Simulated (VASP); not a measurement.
# TiRh (P4/mmm) in VASP: further runs, part 2 of 2

VASP 6.6.1. Earlier steps stand in the parts before.

**4. Electric field gradients, PBEsol**

INCAR

```
PREC     = Accurate       # precision mode
ENCUT    = 520            # plane-wave cutoff, eV
EDIFF    = 1E-8           # SCF threshold, eV
ISMEAR   = -1             # smearing method
SIGMA    = 0.05           # smearing width, eV
LREAL    = F              # projectors in reciprocal space
LASPH    = T              # aspherical terms in the spheres
NELM     = 60             # most SCF steps
ALGO     = Normal         # electronic algorithm
ISIF     = 2              # what is computed and relaxed
LWAVE    = F              # write WAVECAR
LCHARG   = F              # write CHGCAR
GGA      = PS             # functional
LEFG     = T            
NBANDS   = 20             # bands
```

KPOINTS

```
Automatic mesh
0
Gamma
  11 11 10
```

POSCAR

```
TiRh
1.0
    2.9880000000      0.0000000000      0.0000000000
    0.0000000000      2.9880000000      0.0000000000
    0.0000000000      0.0000000000      3.3500000000
Ti Rh
1 1
Direct
    0.5000000000      0.5000000000      0.5000000000
    0.0000000000      0.0000000000      0.0000000000
```

Potentials or basis: VASP PAW PBE potentials, release 64 (Ti_sv, Rh_pv).

Launch:

```sh
cat potpaw_PBE.64/Ti_sv/POTCAR potpaw_PBE.64/Rh_pv/POTCAR > POTCAR
mpirun -np 1 vasp_std > vasp.out
```

OUTCAR:

```text
PREC = Accurate
   ENCUT = 520
   EDIFF = 1E-8
   ISMEAR = -1
   LREAL = F
   LASPH = T
   NELM = 60
   ISIF = 2
   GGA = PS

 ion  position               nearest neighbor table
   1  0.500  0.500  0.500-   2 2.70   2 2.70   2 2.70   2 2.70   2 2.70   2 2.70   2 2.70   2 2.70

   2  0.000  0.000  0.000-   1 2.70   1 2.70   1 2.70   1 2.70   1 2.70   1 2.70   1 2.70   1 2.70

  LATTYP: Found a simple tetragonal cell.
 ALAT       =     2.9880000000
 C/A-ratio  =     1.1211512718

  Lattice vectors:

 A1 = (   2.9880000000,   0.0000000000,   0.0000000000)
 A2 = (   0.0000000000,   2.9880000000,   0.0000000000)
 A3 = (   0.0000000000,   0.0000000000,   3.3500000000)

Analysis of symmetry for initial positions (statically):
=====================================================================
 Subroutine PRICEL returns:
 Original cell was already a primitive cell.

 Routine SETGRP: Setting up the symmetry group for a
 simple tetragonal supercell.

 Subroutine GETGRP returns: Found 16 space group operations
 (whereof 16 operations were pure point group operations)
 out of a pool of 16 trial point group operations.

The static configuration has the point symmetry D_4h.

Analysis of symmetry for dynamics (positions and initial velocities):
=====================================================================
 Subroutine PRICEL returns:
 Original cell was already a primitive cell.

 Routine SETGRP: Setting up the symmetry group for a
 simple tetragonal supercell.

 Subroutine GETGRP returns: Found 16 space group operations
 (whereof 16 operations were pure point group operations)
 out of a pool of 16 trial point group operations.
[... 149 lines left out ...]

 E-fermi :  10.5743     XC(G=0): -13.0307

 val. band max:       10.5696748610   @ k =   0.0000   0.0000   0.4000
 cond. band min:      10.5806647482   @ k =   0.2727   0.0000   0.3000
 fundamental gap:      0.0109898872
 Fermi energy:        10.5742800068

 k-point     1 :       0.0000    0.0000    0.0000
  band No.  band energies     occupation
      1     -46.6867      2.00000
      2     -36.1220      2.00000
      3     -36.0984      2.00000
      4     -36.0984      2.00000
      5     -22.9706      2.00000
      6     -22.8673      2.00000
[... 541 lines left out ...]
     19      17.9216      0.00000
     20      18.7866      0.00000

 [... further k-points ...]
[... 5 lines left out ...]
  --------------------------------------------------------------------------------------
  -------------------------------------------------------------------------------------
  Total       -1.4343166     -1.4343166     -0.9193216      0.0000000      0.0000000      0.0000000
  in kB      -76.8333237    -76.8333237    -49.2461219      0.0000000      0.0000000      0.0000000
  external PRESSURE =     -67.6375898 kB  Pullay stress =       0.0000000 kB

 VOLUME and BASIS-vectors are now :
 -----------------------------------------------------------------------------
  energy-cutoff  :      520.00
  volume of cell :       29.91
      direct lattice vectors                 reciprocal lattice vectors
     2.988000000  0.000000000  0.000000000     0.334672021  0.000000000  0.000000000
     0.000000000  2.988000000  0.000000000     0.000000000  0.334672021  0.000000000
     0.000000000  0.000000000  3.350000000     0.000000000  0.000000000  0.298507463

 POSITION                                       TOTAL-FORCE (eV/Angst)
 -----------------------------------------------------------------------------------
      1.49400      1.49400      1.67500         0.000000      0.000000      0.000000
      0.00000      0.00000      0.00000         0.000000      0.000000      0.000000
 -----------------------------------------------------------------------------------
    total drift:                                0.000000      0.000000     -0.000000

  FREE ENERGIE OF THE ION-ELECTRON SYSTEM (eV)
  ---------------------------------------------------
  free  energy   TOTEN  =       -17.9527551628 eV

  energy  without entropy=      -17.9339700072  energy(sigma->0) =      -17.94336259

 Electric field gradients (V/A^2)
---------------------------------------------------------------------
 ion       V_xx      V_yy      V_zz      V_xy      V_xz      V_yz
---------------------------------------------------------------------
   1       1.951     1.951    -3.902     0.000     0.000    -0.000
   2     -12.072   -12.072    24.143     0.000    -0.000     0.000
---------------------------------------------------------------------

 Electric field gradients after diagonalization (V/A^2)
 (convention: |V_zz| > |V_xx| > |V_yy|)
----------------------------------------------------------------------
 ion       V_xx      V_yy      V_zz     asymmetry (V_yy - V_xx)/ V_zz
----------------------------------------------------------------------
   1       1.951     1.951    -3.902       0.000
   2     -12.072   -12.072    24.143       0.000
----------------------------------------------------------------------

           NMR quadrupolar parameters

 Cq : quadrupolar parameter    Cq=e*Q*V_zz/h
 eta: asymmetry parameters     (V_yy - V_xx)/ V_zz
 Q  : nuclear electric quadrupole moment in mb (millibarn)
----------------------------------------------------------------------
 ion       Cq(MHz)       eta       Q (mb)
----------------------------------------------------------------------
   1      -0.009       0.000       1.000
   2       0.058       0.000       1.000
----------------------------------------------------------------------
```

Run time: 48 s. Hardware: 1 thread of Intel Xeon Platinum 8559C (Emerald Rapids), shared host; peak memory 0.2 GiB.

What came out:

* Free energy: -17.9528 eV
* Pressure: -6.8 GPa
* Band gap on the k mesh: none (metal or under the smearing width)

Electric field gradients, principal values (V/Å²):
```tsv
atom	Vxx	Vyy	Vzz
1 Ti	1.951	1.951	-3.902
2 Rh	-12.072	-12.072	24.143
```

Caveat: the PAW data sets were made with another functional, which shifts forces and pressure a little.

**5. Electric field gradients, PBEsol (volume scaled by 1.01, crystal datasets)**

INCAR

```
SYSTEM = TiRh
  PREC = Accurate
  ENCUT = 520
  EDIFF = 1E-8
  ISMEAR = -1
  SIGMA = 0.05
  LREAL = .FALSE.
  LASPH = .TRUE.
  NELM = 80
  ALGO = Normal
  ISIF = 2
  LWAVE = .FALSE.
  LCHARG = .FALSE.
  GGA = PS
  LEFG = .TRUE.
  NBANDS = 20
```

KPOINTS

```
regular mesh
0
G
  11 11 10
  0 0 0
```

POSCAR

```
TiRh
1.0
    2.9979269832      0.0000000000      0.0000000000
    0.0000000000      2.9979269832      0.0000000000
    0.0000000000      0.0000000000      3.3611296499
Ti Rh
1 1
Direct
    0.5000000000      0.5000000000      0.5000000000
    0.0000000000      0.0000000000      0.0000000000
```

Potentials or basis: VASP PAW PBE potentials, release 64 (Ti_sv, Rh_pv).

Launch:

```sh
cat potpaw_PBE.64/Ti_sv/POTCAR potpaw_PBE.64/Rh_pv/POTCAR > POTCAR
mpirun -np 1 vasp_std > vasp.out
```

OUTCAR:

```text
SYSTEM = TiRh
   PREC = Accurate
   ENCUT = 520
   EDIFF = 1E-8
   ISMEAR = -1
   LREAL = .FALSE.
   LASPH = .TRUE.
   NELM = 80
   ISIF = 2
   GGA = PS

 ion  position               nearest neighbor table
   1  0.500  0.500  0.500-   2 2.71   2 2.71   2 2.71   2 2.71   2 2.71   2 2.71   2 2.71   2 2.71

   2  0.000  0.000  0.000-   1 2.71   1 2.71   1 2.71   1 2.71   1 2.71   1 2.71   1 2.71   1 2.71

  LATTYP: Found a simple tetragonal cell.
 ALAT       =     2.9979269832
 C/A-ratio  =     1.1211512718

  Lattice vectors:

 A1 = (   2.9979269832,   0.0000000000,   0.0000000000)
 A2 = (   0.0000000000,   2.9979269832,   0.0000000000)
 A3 = (   0.0000000000,   0.0000000000,   3.3611296499)

Analysis of symmetry for initial positions (statically):
=====================================================================
 Subroutine PRICEL returns:
 Original cell was already a primitive cell.

 Routine SETGRP: Setting up the symmetry group for a
 simple tetragonal supercell.
[... 743 lines left out ...]
      direct lattice vectors                 reciprocal lattice vectors
     2.997926983  0.000000000  0.000000000     0.333563828  0.000000000  0.000000000
     0.000000000  2.997926983  0.000000000     0.000000000  0.333563828  0.000000000
     0.000000000  0.000000000  3.361129650     0.000000000  0.000000000  0.297519020

 POSITION                                       TOTAL-FORCE (eV/Angst)
 -----------------------------------------------------------------------------------
      1.49896      1.49896      1.68056         0.000000      0.000000      0.000000
      0.00000      0.00000      0.00000         0.000000      0.000000      0.000000
 -----------------------------------------------------------------------------------
    total drift:                                0.000000      0.000000     -0.000000

  FREE ENERGIE OF THE ION-ELECTRON SYSTEM (eV)
  ---------------------------------------------------
  free  energy   TOTEN  =       -17.9386669546 eV

  energy  without entropy=      -17.9196163110  energy(sigma->0) =      -17.92914163

 Electric field gradients (V/A^2)
---------------------------------------------------------------------
 ion       V_xx      V_yy      V_zz      V_xy      V_xz      V_yz
---------------------------------------------------------------------
   1       1.848     1.848    -3.697    -0.000    -0.000    -0.000
   2     -11.488   -11.488    22.976    -0.000    -0.000    -0.000
---------------------------------------------------------------------

 Electric field gradients after diagonalization (V/A^2)
 (convention: |V_zz| > |V_xx| > |V_yy|)
----------------------------------------------------------------------
 ion       V_xx      V_yy      V_zz     asymmetry (V_yy - V_xx)/ V_zz
----------------------------------------------------------------------
   1       1.848     1.848    -3.697       0.000
   2     -11.488   -11.488    22.976       0.000
----------------------------------------------------------------------

           NMR quadrupolar parameters

 Cq : quadrupolar parameter    Cq=e*Q*V_zz/h
 eta: asymmetry parameters     (V_yy - V_xx)/ V_zz
 Q  : nuclear electric quadrupole moment in mb (millibarn)
----------------------------------------------------------------------
 ion       Cq(MHz)       eta       Q (mb)
----------------------------------------------------------------------
   1      -0.009       0.000       1.000
   2       0.056       0.000       1.000
----------------------------------------------------------------------
```

It took 48 s on 1 thread of Intel Xeon Platinum 8559C (Emerald Rapids), shared host; peak memory 0.19 GiB.

What came out:

```yaml
Free_energy: -17.9387 eV
Pressure: -8.5 GPa
Band_gap_on_the_k_mesh: none (metal or under the smearing width)
```

Electric field gradients, principal values (V/Å²):
```
atom      Vxx      Vyy     Vzz
1 Ti    1.848    1.848  -3.697
2 Rh  -11.488  -11.488  22.976
```

Caveat: the PAW data sets were made with another functional, which shifts forces and pressure a little.

**6. Overview**

```tsv
cell	gap on the mesh (eV)	pressure (GPa)
volume scaled by 0.98, crystal datasets	none	-3.0
volume scaled by 0.99, crystal datasets	none	-4.9
as given	none	-6.8
volume scaled by 1.01, crystal datasets	none	-8.5
```

Alike in all rows: task electric field gradients; level PBEsol; potentials or basis VASP PAW PBE potentials, release 64 (Ti_sv, Rh_pv); no spin polarisation; k mesh 11 × 11 × 10; cutoff (eV) 520; smearing fermi-dirac 0.05 eV.

Caveats: the PAW data sets were made with another functional, which shifts forces and pressure a little.

Absolute energies hang on the potentials; compare differences alone.
